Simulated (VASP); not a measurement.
## La2O3: structure and properties in VASP

How well does PBE + D3(BJ) reproduce what experiment finds for La2O3? The cell is relaxed first, and properties follow on it. The steps: full relaxation (PBE + D3(BJ)), density, ELF and potential (PBE + D3(BJ)), band structure (PBE + D3(BJ)), total and projected DOS (PBE + D3(BJ)), core-level energies (PBE + D3(BJ)), independent-particle dielectric function (PBE + D3(BJ)) and electric field gradients (PBE + D3(BJ)). The start is a computed cell from the Materials Project.

Main program and level: VASP 6.6.1; PBE with D3(BJ); plane waves and PAW (La, O).

**Measured values to reproduce.**

For La2O3, P-3m1 lanthanum oxide (commercial precursor powder), “Electronic Percolation Threshold of Self-Standing Ag-LaCoO3 Porous Electrodes for Practical Applications” (2019, pmc:6696329) gives, by powder XRD: lattice constant a 0.3937 nm [mixed-phase precursor powder, partly converted to La(OH)3; paper miscalls the phase …]; lattice constant c 0.6132 nm [mixed-phase precursor powder, partly converted to La(OH)3; paper miscalls the phase …].

Most raw output is cut from this account.

## 1. Starting point

Before any relaxation, the start is as follows. Symmetry: P-3m1, No. 164, trigonal system. Conventional cell: a = 3.931 Å, b = 3.931 Å, c = 6.112 Å, α = 90.00°, β = 90.00°, γ = 120.00°. Nearest to La lie 7 O at 2.36 to 2.72 Å. Nearest to O lie 4 La at 2.36 to 2.44 Å. O has 6 La at 2.72 Å nearest. Farther neighbours and most contacts between anions are not listed.

Structure file:

```cif
data_structure
_symmetry_space_group_name_H-M 'P-3m1'
_symmetry_Int_Tables_number 164
_cell_length_a 3.9308
_cell_length_b 3.9308
_cell_length_c 6.1120
_cell_angle_alpha 90.000
_cell_angle_beta 90.000
_cell_angle_gamma 120.000
_cell_volume 81.78
loop_
_atom_site_label
_atom_site_type_symbol
_atom_site_symmetry_multiplicity
_atom_site_Wyckoff_symbol
_atom_site_fract_x
_atom_site_fract_y
_atom_site_fract_z
_atom_site_occupancy
La1 La 2 d 0.66667 0.33333 0.75376 1
O1 O 2 d 0.66667 0.33333 0.35411 1
O2 O 1 a 0.00000 0.00000 0.00000 1
```

## 2. Full relaxation (PBE + D3(BJ))

The start need not lie at this functional's minimum. ISIF = 3 frees volume, shape and positions, and EDIFFG sets the threshold on forces and stress at which the search stops. PBE, the usual starting point, adds the gradient of the density. A dispersion term adds the long-range attraction that semilocal functionals lack. D3 with Becke-Johnson damping keeps a finite attraction at short range.

INCAR

```
SYSTEM = La2O3
PREC = Accurate
ENCUT = 520
EDIFF = 1E-06
NELM = 100
ISMEAR = 0
SIGMA = 0.05
LREAL = .FALSE.
ALGO = Normal
GGA = PE
IVDW = 12
NBANDS = 26
LASPH = .TRUE.
LORBIT = 11
LWAVE = .FALSE.
LCHARG = .FALSE.
KPAR = 4
IBRION = 2
NSW = 60
ISIF = 3
EDIFFG = -0.01
```

POSCAR

```
La2O3
1.0
    3.9307778780      0.0000000000      0.0000000000
   -1.9653889390      3.4041534990      0.0000000000
    0.0000000000      0.0000000000      6.1119535200
La O
2 3
Direct
    0.6666666700      0.3333333300      0.7537643200
    0.3333333300      0.6666666700      0.2462356800
    0.6666666700      0.3333333300      0.3541093500
    0.3333333300      0.6666666700      0.6458906500
    0.0000000000      0.0000000000      0.0000000000
```

KPOINTS

```
Automatic mesh
0
Gamma
8 8 5
0 0 0
```

The projector-augmented-wave data sets are La and O (PBE family, release 64).

Run with:

```
$ mpirun -np 4 vasp_std
```

Wall time 80 s (4 MPI ranks of AMD EPYC 7R43, shared host); peak memory 0.93 GiB; 5.3 min of CPU time.

The gap is read on the k-mesh alone, so it is an upper bound where the band edges lie off the mesh. The run keeps the 12 symmetry operations of its start, so it cannot find a distortion of lower symmetry.

Relaxation path:

| step | energy less that of the first step (eV) | largest force (eV/Å) | pressure (GPa) | volume (Å³) |
| --- | --- | --- | --- | --- |
| 1 | 0.0000 | 0.0104 | -1.04 | 81.78 |
| 2 | 0.0001 | 0.1136 | 1.09 | 80.54 |
| 3 | -0.0021 | 0.0551 | 0.00 | 81.16 |
| 4 | -0.0022 | 0.0075 | -0.01 | 81.13 |

| conventional cell, symmetrised | before | after | change |
| --- | --- | --- | --- |
| a (Å) | 3.931 | 3.919 | -0.3 % |
| b (Å) | 3.931 | 3.919 | -0.3 % |
| c (Å) | 6.112 | 6.099 | -0.2 % |
| volume (Å³/atom) | 16.36 | 16.23 | -0.8 % |

Final coordinates:

```cif
data_structure
_symmetry_space_group_name_H-M 'P 1'
_symmetry_Int_Tables_number 1
_cell_length_a 3.9189
_cell_length_b 3.9189
_cell_length_c 6.0995
_cell_angle_alpha 90.000
_cell_angle_beta 90.000
_cell_angle_gamma 120.000
_cell_volume 81.13
loop_
_atom_site_label
_atom_site_type_symbol
_atom_site_fract_x
_atom_site_fract_y
_atom_site_fract_z
_atom_site_occupancy
La1 La 0.66667 0.33333 0.75415 1
La2 La 0.33333 0.66667 0.24585 1
O3 O 0.66667 0.33333 0.35409 1
O4 O 0.33333 0.66667 0.64591 1
O5 O 0.00000 0.00000 0.00000 1
```

Numbers from this step:

```
electrons                       : 40
bands                           : 26
irreducible k points            : 40
symmetry operations             : 12
free energy (TOTEN)             : -43.11 eV
Fermi energy                    : 6.293 eV
pressure                        : -0.006703 GPa
metallic                        : no
valence top at k                : 0.25, 0.25, 0.4
conduction bottom at k          : 0.5, 0, 0
least direct gap at k           : 0.375, 0.25, 0
SCF cycles over all ionic steps : 40
gap on the k-mesh               : 3.899 eV
least direct gap on the k-mesh  : 4.07 eV
```

It ends with a largest force of 0.008 eV/Å and a pressure of -0.01 GPa.

## 3. Density, ELF and potential (PBE + D3(BJ))

The relaxed cell gets a fresh self-consistent run, on a basis set for its own volume, to fix the density and to check the remaining stress.

Changes to INCAR since step 2:

```diff
@@ -15,7 +15,5 @@
 LWAVE = .FALSE.
-LCHARG = .FALSE.
-KPAR = 4
-IBRION = 2
-NSW = 60
-ISIF = 3
-EDIFFG = -0.01
+LCHARG = .TRUE.
+ISIF = 2
+LELF = .TRUE.
+LVHAR = .TRUE.
```

POSCAR

```
La2O3
1.0
    3.9189284671      0.0000000000      0.0000000000
   -1.9594642336      3.3938916082      0.0000000000
    0.0000000000      0.0000000000      6.0994559889
La O
2 3
Direct
    0.6666666700      0.3333333300      0.7541538505
    0.3333333300      0.6666666700      0.2458461495
    0.6666666700      0.3333333300      0.3540896944
    0.3333333300      0.6666666700      0.6459103056
    0.0000000000      0.0000000000      0.0000000000
```

KPOINTS is that of step 2.

Run with:

```
$ mpirun -np 4 vasp_std
```

Wall time 32 s (4 MPI ranks); peak memory 0.59 GiB; 2.1 min of CPU time.

Numbers from this step:

```
electronic steps               : 16
bands                          : 28
Fermi energy                   : 6.354 eV
pressure                       : 0.001100 GPa
least direct gap on the k-mesh : 4.070 eV
```

Valence electrons inside each PAW sphere by angular momentum. Sphere charges, by row:

| atom | s (e) | p (e) | d (e) | f (e) | tot (e) |
| --- | --- | --- | --- | --- | --- |
| La1 | 2.02 | 5.698 | 0.652 | 0.247 | 8.617 |
| La2 | 2.02 | 5.698 | 0.652 | 0.247 | 8.617 |
| O3 | 1.571 | 3.468 | 0 | 0 | 5.038 |
| O4 | 1.571 | 3.468 | 0 | 0 | 5.038 |
| O5 | 1.557 | 3.384 | 0 | 0 | 4.941 |

ELF in the ac plane at fractional y = 0.333, with atoms of La and O within 0.2 Å of it. It is the smooth field of the valence electrons, not physical close to the nuclei.

Ten even steps from '_' (0.03) to '@' (0.86), each cell a mean:
```
::--====::____::==++++--..__
..::--::..__::##%%@@@@##==..
__________::**@@@@@@@@@@%%--
..________--%%@@@@##%%@@@@**
..________==@@@@##--++@@@@##
....::::..==%%@@%%++**@@@@**
..::==--..::##@@@@@@@@@@%%==
..--++==::..==%%@@@@@@%%++::
..--++==..__..--==++++--..__
__..::::..____..::::::..____
____________::++**####**--..
__________::++%%@@@@@@@@##--
____....__::**@@%%**##@@%%==
..::==--..::**@@%%++**@@%%--
..==**++--..==%%@@%%%%@@**::
::++##**--..::##%%@@@@%%==..
::==++++--....==**####++..__
..::::::..____..::----..____
__......____________________
..::::::....________________
::--==----..______________..
```
Columns run along a (3.9 Å), rows up along c (6.1 Å). Atoms in or near the plane, at fractional coordinates: La at (0.67, 0.75), O at (0.67, 0.35).

Electrostatic potential energy in the ac plane at fractional y = 0.333, with atoms of La and O within 0.2 Å of it. With pseudopotentials it is smooth inside the atoms' cores, unlike the true potential.

Ten even steps from '_' (-91 eV) to '@' (4 eV), each cell a mean:
```
@@@@@@@@@@@@@@@@%%%%%%@@@@@@
@@@@@@@@@@@@@@%%######%%%%@@
@@@@@@@@@@@@%%**==::--++##%%
@@@@@@@@@@%%##--..____::**%%
@@@@@@@@@@%%**::________++##
@@@@@@@@@@%%**::______..++%%
@@@@@@@@@@@@##==::__..--**%%
@@@@@@@@@@@@%%##++==++**%%@@
@@@@@@@@@@@@@@%%%%%%%%%%@@@@
@@@@@@@@@@@@@@@@@@@@@@@@@@@@
@@@@@@@@@@@@@@@@@@@@@@@@@@@@
@@@@@@@@@@@@@@@@##**##@@@@@@
@@@@@@@@@@@@@@%%++====##@@@@
@@@@@@@@@@@@@@##======**@@@@
@@%%%%%%@@@@@@%%**==++%%@@@@
@@%%%%%%%%@@@@@@@@%%@@@@@@@@
@@%%%%%%@@@@@@@@@@@@@@@@@@@@
@@@@@@@@@@@@@@@@@@@@@@@@@@@@
@@@@@@@@@@@@@@@@@@@@@@@@@@@@
@@@@@@@@@@@@@@@@@@@@@@@@@@@@
@@@@@@@@@@@@@@@@@@@@@@@@@@@@
```
Columns run along a (3.9 Å; values clipped at the 3rd and 97th percentile), rows up along c (6.1 Å). Atoms in or near the plane, at fractional coordinates: La at (0.67, 0.75), O at (0.67, 0.35).

Valence density in the ac plane at fractional y = 0.333, with atoms of La and O within 0.2 Å of it. It is the smooth field of the valence electrons, not physical close to the nuclei.

Ten steps, logarithmic in the rise over the least value, from '_' (0.0 e/Å³) to '@' (7.2 e/Å³), each cell a mean:
```
..::::::......::::----::....
............::==++++++==--::
..........::==**********++--
::........--++************==
::......::==++**++::==****==
::::..::::==++****==++****==
::::::::::--++**********++==
::::::::::::--++******++==::
............::--======--::..
__......____..::------::....
__________..::--==++++==::..
..________..--++##%%##**==::
..........::==**%%@@@@##++--
::::::::::::==##@@@@@@%%++--
::----------==**%%%%%%##==--
----====--::--==++****++--::
::--------::::::--==----::::
::::----::..................
..::::::::..________________
..::::::....________________
..::::::....______________..
```
Columns run along a (3.9 Å), rows up along c (6.1 Å). Atoms in or near the plane, at fractional coordinates: La at (0.67, 0.75), O at (0.67, 0.35).

In this run the pressure is 0.00 GPa, small enough to go on.

## 4. Band structure (PBE + D3(BJ))

The mesh alone shows little of the dispersion and can miss band extrema, so KPOINTS_OPT adds a path through the symmetry points after the self-consistent cycle.

INCAR

```
SYSTEM = La2O3
PREC = Accurate
ENCUT = 520
EDIFF = 1E-06
NELM = 100
ISMEAR = 0
SIGMA = 0.05
LREAL = .FALSE.
ALGO = Normal
GGA = PE
IVDW = 12
NBANDS = 35
LASPH = .TRUE.
LORBIT = 11
LWAVE = .FALSE.
LCHARG = .FALSE.
KPAR = 4
```

POSCAR is that of step 3.

KPOINTS is that of step 3.

KPOINTS_OPT

```
Line mode
16
Line-mode
Reciprocal
  0.00000000   0.00000000   0.00000000 GAMMA
  0.50000000   0.00000000   0.00000000 M

  0.50000000   0.00000000   0.00000000 M
  0.33333333   0.33333333   0.00000000 K

  0.33333333   0.33333333   0.00000000 K
  0.00000000   0.00000000   0.00000000 GAMMA

  0.00000000   0.00000000   0.00000000 GAMMA
  0.00000000   0.00000000   0.50000000 A

  0.00000000   0.00000000   0.50000000 A
  0.50000000   0.00000000   0.50000000 L

  0.50000000   0.00000000   0.50000000 L
  0.33333333   0.33333333   0.50000000 H

  0.33333333   0.33333333   0.50000000 H
  0.00000000   0.00000000   0.50000000 A

  0.50000000   0.00000000   0.50000000 L
  0.50000000   0.00000000   0.00000000 M

  0.33333333   0.33333333   0.00000000 K
  0.33333333   0.33333333   0.50000000 H
```

Run with:

```
$ mpirun -np 4 vasp_std
```

It took 1.8 min on 4 MPI ranks; peak memory 1.2 GiB.

Spin-orbit coupling is off here; with elements this heavy it splits and shifts levels by tenths of an eV or more.

This step gave:

```yaml
bands: 35
fermi_energy: 6.245 eV
pressure: -0.01859 GPa
least_gap_on_mesh_and_path: 3.871 eV
least_direct_gap_on_mesh_and_path: 3.977 eV
valence_top_at_k: 0.2444, 0.2444, 0.5
least_direct_gap_at_k: 0.3333, 0.3333, 0
```

The electronic bands at the labelled points (eV, zero at the valence-band top; v1 is the highest filled band, c1 the lowest empty one):

| point | v4 | v3 | v2 | v1 | c1 | c2 | c3 | c4 |
| --- | --- | --- | --- | --- | --- | --- | --- | --- |
| Γ | -1.67 | -0.39 | -0.39 | -0.12 | 4.35 | 4.62 | 4.62 | 5.22 |
| 0.47 of the way | -0.98 | -0.90 | -0.39 | -0.23 | 4.27 | 4.70 | 4.94 | 5.31 |
| M | -0.73 | -0.65 | -0.41 | -0.30 | 3.87 | 4.75 | 5.21 | 5.24 |
| 0.53 of the way | -0.81 | -0.69 | -0.50 | -0.29 | 3.93 | 4.66 | 5.01 | 5.12 |
| K | -0.83 | -0.83 | -0.81 | -0.09 | 3.88 | 4.77 | 4.77 | 5.03 |
| 0.53 of the way | -0.91 | -0.80 | -0.57 | -0.17 | 4.25 | 4.61 | 5.02 | 5.24 |
| Γ | -1.67 | -0.39 | -0.39 | -0.12 | 4.35 | 4.62 | 4.62 | 5.22 |
| 0.47 of the way | -1.33 | -0.39 | -0.35 | -0.35 | 4.47 | 4.68 | 4.68 | 5.24 |
| A | -1.00 | -0.80 | -0.29 | -0.29 | 4.73 | 4.75 | 4.75 | 5.00 |
| 0.47 of the way | -1.35 | -0.53 | -0.33 | -0.12 | 4.47 | 4.88 | 4.92 | 5.11 |
| L | -0.94 | -0.72 | -0.36 | 0.00 | 4.43 | 4.66 | 5.10 | 5.24 |
| 0.47 of the way | -0.89 | -0.61 | -0.18 | -0.06 | 4.49 | 4.55 | 5.07 | 5.16 |
| H | -0.57 | -0.28 | -0.28 | -0.22 | 4.28 | 4.87 | 4.96 | 4.96 |
| 0.53 of the way | -1.16 | -0.57 | -0.28 | -0.11 | 4.53 | 4.74 | 4.98 | 5.14 |
| A | -1.00 | -0.80 | -0.29 | -0.29 | 4.73 | 4.75 | 4.75 | 5.00 |
| jump to L | -0.94 | -0.72 | -0.36 | 0.00 | 4.43 | 4.66 | 5.10 | 5.24 |
| 0.47 of the way | -0.89 | -0.57 | -0.38 | -0.18 | 4.14 | 4.75 | 5.14 | 5.26 |
| M | -0.73 | -0.65 | -0.41 | -0.30 | 3.87 | 4.75 | 5.21 | 5.24 |
| jump to K | -0.83 | -0.83 | -0.81 | -0.09 | 3.88 | 4.77 | 4.77 | 5.03 |
| 0.47 of the way | -0.71 | -0.52 | -0.52 | -0.14 | 4.03 | 4.88 | 4.88 | 4.99 |
| H | -0.57 | -0.28 | -0.28 | -0.22 | 4.28 | 4.87 | 4.96 | 4.96 |

Of the projections kept (La, O), the largest for each band there; the rest of the weight can lie on other orbitals:

| point | v4 | v3 | v2 | v1 | c1 | c2 | c3 | c4 |
| --- | --- | --- | --- | --- | --- | --- | --- | --- |
| Γ | O 0.86 | O 0.87 | O 0.87 | O 0.90 | La 0.95 | La 1.00 | La 1.00 | La 0.89 |
| M | O 0.84 | O 0.81 | O 0.83 | O 0.87 | La 0.84 | La 0.98 | La 1.00 | La 0.94 |
| K | O 0.83 | O 0.83 | O 0.86 | O 0.83 | La 0.83 | La 0.94 | La 0.94 | La 1.00 |
| Γ | O 0.86 | O 0.87 | O 0.87 | O 0.90 | La 0.95 | La 1.00 | La 1.00 | La 0.89 |
| A | O 0.90 | O 0.89 | O 0.87 | O 0.87 | La 0.96 | La 0.99 | La 0.99 | La 0.98 |
| L | O 0.84 | O 0.86 | O 0.83 | O 0.90 | La 0.91 | La 0.88 | La 1.00 | La 0.99 |

The path lowers the gap by 0.03 eV against the mesh alone, so a band edge lies off the mesh.

## 5. Total and projected DOS (PBE + D3(BJ))

Here the states are counted by energy and projected on the atoms. The mesh is finer than in the run before.

Changes to INCAR since step 4:

```diff
@@ -5,3 +5,3 @@
 NELM = 100
-ISMEAR = 0
+ISMEAR = -5
 SIGMA = 0.05
@@ -17 +17,2 @@
 KPAR = 4
+NEDOS = 2001
```

POSCAR is that of step 4.

KPOINTS

```
Automatic mesh
0
Gamma
12 12 7
0 0 0
```

Run with:

```
$ mpirun -np 4 vasp_std
```

The job ended after 86 s (4 MPI ranks; peak memory 1.6 GiB).

Numbers from this step:

- electronic steps: 15
- irreducible k points: 112
- Fermi energy: 6.059 eV
- pressure: -0.03229 GPa
- valence top at k: 0.25, 0.25, 0.4286
- gap on the k-mesh: 3.884 eV
- least direct gap on the k-mesh: 3.976 eV

The density of states has structure finer than the step of the table below, so its rows give means over 0.5 eV, whole bins alone (the curve runs from -12.0 to 5.38 eV). Peaks (eV: height): total -11.48: 5.50, -2.02: 9.79, -0.34: 10.9, 4.75: 9.92; O p -2.49: 3.79, -2.02: 5.04, -1.22: 4.12, -0.27: 6.78; La d -2.49: 0.847, -2.02: 1.13, 4.43: 0.923, 4.67: 1.76; La p -11.48: 3.79, -0.27: 0.461.

States under -12.0 eV and over 5.4 eV are left out. Table of density of states by energy, zero at the valence-band top; means over each step; values in states/eV/cell:

| energy (eV) | total | O p | La f | La d | La p | O s |
| --- | --- | --- | --- | --- | --- | --- |
| -11.5 | 3.28 | 0.0118 | 0.00681 | 0.0214 | 2.25 | 0.817 |
| -11.0 | 0.00214 | 0 | 0 | 8.4e-6 | 0.00140 | 6.3e-4 |
| -10.5 | 0 | 0 | 0 | 0 | 0 | 0 |
| -10.0 | 0 | 0 | 0 | 0 | 0 | 0 |
| -9.5 | 0 | 0 | 0 | 0 | 0 | 0 |
| -9.0 | 0 | 0 | 0 | 0 | 0 | 0 |
| -8.5 | 0 | 0 | 0 | 0 | 0 | 0 |
| -8.0 | 0 | 0 | 0 | 0 | 0 | 0 |
| -7.5 | 0 | 0 | 0 | 0 | 0 | 0 |
| -7.0 | 0 | 0 | 0 | 0 | 0 | 0 |
| -6.5 | 0 | 0 | 0 | 0 | 0 | 0 |
| -6.0 | 0 | 0 | 0 | 0 | 0 | 0 |
| -5.5 | 0 | 0 | 0 | 0 | 0 | 0 |
| -5.0 | 0 | 0 | 0 | 0 | 0 | 0 |
| -4.5 | 0 | 0 | 0 | 0 | 0 | 0 |
| -4.0 | 0 | 0 | 0 | 0 | 0 | 0 |
| -3.5 | 0 | 0 | 0 | 0 | 0 | 0 |
| -3.0 | 0.210 | 0.0933 | 0.00205 | 0.0157 | 0.00143 | 1.9e-4 |
| -2.5 | 4.27 | 2.08 | 0.0494 | 0.447 | 0.0824 | 0.00498 |
| -2.0 | 7.84 | 4.06 | 0.122 | 0.861 | 0.231 | 0.00819 |
| -1.5 | 6.20 | 3.42 | 0.158 | 0.470 | 0.205 | 0.0117 |
| -1.0 | 5.07 | 2.96 | 0.148 | 0.317 | 0.186 | 0.00724 |
| -0.5 | 8.83 | 5.38 | 0.326 | 0.252 | 0.346 | 0.00753 |
| 0.0 | 3.54 | 2.29 | 0.129 | 0.0524 | 0.147 | 0.00185 |
| 0.5 | 0 | 0 | 0 | 0 | 0 | 0 |
| 1.0 | 0 | 0 | 0 | 0 | 0 | 0 |
| 1.5 | 0 | 0 | 0 | 0 | 0 | 0 |
| 2.0 | 0 | 0 | 0 | 0 | 0 | 0 |
| 2.5 | 0 | 0 | 0 | 0 | 0 | 0 |
| 3.0 | 0 | 0 | 0 | 0 | 0 | 0 |
| 3.5 | 0 | 0 | 0 | 0 | 0 | 0 |
| 4.0 | 1.68 | 0.148 | 0.444 | 0.447 | 0.00697 | 0.00271 |
| 4.5 | 4.81 | 0.261 | 2.29 | 0.883 | 0.0286 | 0.00588 |
| 5.0 | 8.68 | 0.158 | 6.51 | 0.718 | 0.0321 | 0.00808 |

The gap on this mesh is 3.88 eV. In the top eV of the valence band the largest shares in the PAW spheres are O p 61 %. The rest lies in smaller channels or between the spheres.

## 6. Core-level energies (PBE + D3(BJ))

Core levels shift with the potential at each site, so they tell like atoms on unlike sites apart.

INCAR

```
SYSTEM = La2O3
PREC = Accurate
ENCUT = 520
EDIFF = 1E-06
NELM = 100
ISMEAR = 0
SIGMA = 0.05
LREAL = .FALSE.
ALGO = Normal
GGA = PE
IVDW = 12
NBANDS = 26
LASPH = .TRUE.
LORBIT = 11
LWAVE = .FALSE.
LCHARG = .FALSE.
KPAR = 4
ICORELEVEL = 1
```

POSCAR is that of step 5.

KPOINTS

```
Automatic mesh
0
Gamma
8 8 5
0 0 0
```

Run with:

```
$ mpirun -np 4 vasp_std
```

Run time: 30 s. Hardware: 4 MPI ranks; peak memory 0.95 GiB.

These are scalar-relativistic Kohn-Sham levels of the ground state, with no core hole, so they are not binding energies.

Numbers from this step:

- electronic steps: 16
- bands: 26
- irreducible k points: 40
- Fermi energy: 6.315 eV
- pressure: -0.008000 GPa
- valence top at k: 0.25, 0.25, 0.4
- least direct gap at k: 0.375, 0.25, 0
- gap on the k-mesh: 3.899 eV
- least direct gap on the k-mesh: 4.070 eV

Kohn-Sham core levels. Core levels, by row:

| atom | shell | level below the valence-band top (eV) |
| --- | --- | --- |
| La1 | 1s | 38731 |
| La1 | 2s | 6156 |
| La1 | 2p | 5516 |
| La1 | 3s | 1309 |
| La1 | 3p | 1104 |
| La1 | 3d | 810.8 |
| La1 | 4s | 256.1 |
| La1 | 4p | 189.7 |
| La1 | 4d | 93.67 |
| La2 | 1s | 38731 |
| La2 | 2s | 6156 |
| La2 | 2p | 5516 |
| La2 | 3s | 1309 |
| La2 | 3p | 1104 |
| La2 | 3d | 810.8 |
| La2 | 4s | 256.1 |
| La2 | 4p | 189.7 |
| La2 | 4d | 93.67 |
| O3 | 1s | 503.4 |
| O4 | 1s | 503.4 |
| O5 | 1s | 503.3 |

The O 1s level differs by about 0.1 eV between unlike sites.

(Continued in part 2 of 2.)

[Lines on the potential files, build, host, timing and source positions are cut from VASP's logs without a mark.]

[Logs are printed without paths, hosts, clocks, repeated set-up lines and the standing remarks that a program may print on its own settings, such as how far it seeks lower states.]

[Hosts, paths, dates, database ids (printed as entryN), source tags and the programs' standing remarks are cut or masked in the printed files.]

[A measured line is paired with the nearest computed mode of its activity, which favours agreement.]

[In band tables of VASP the shares of atoms and orbitals are scaled to a sum of 1 inside the atoms' spheres.]
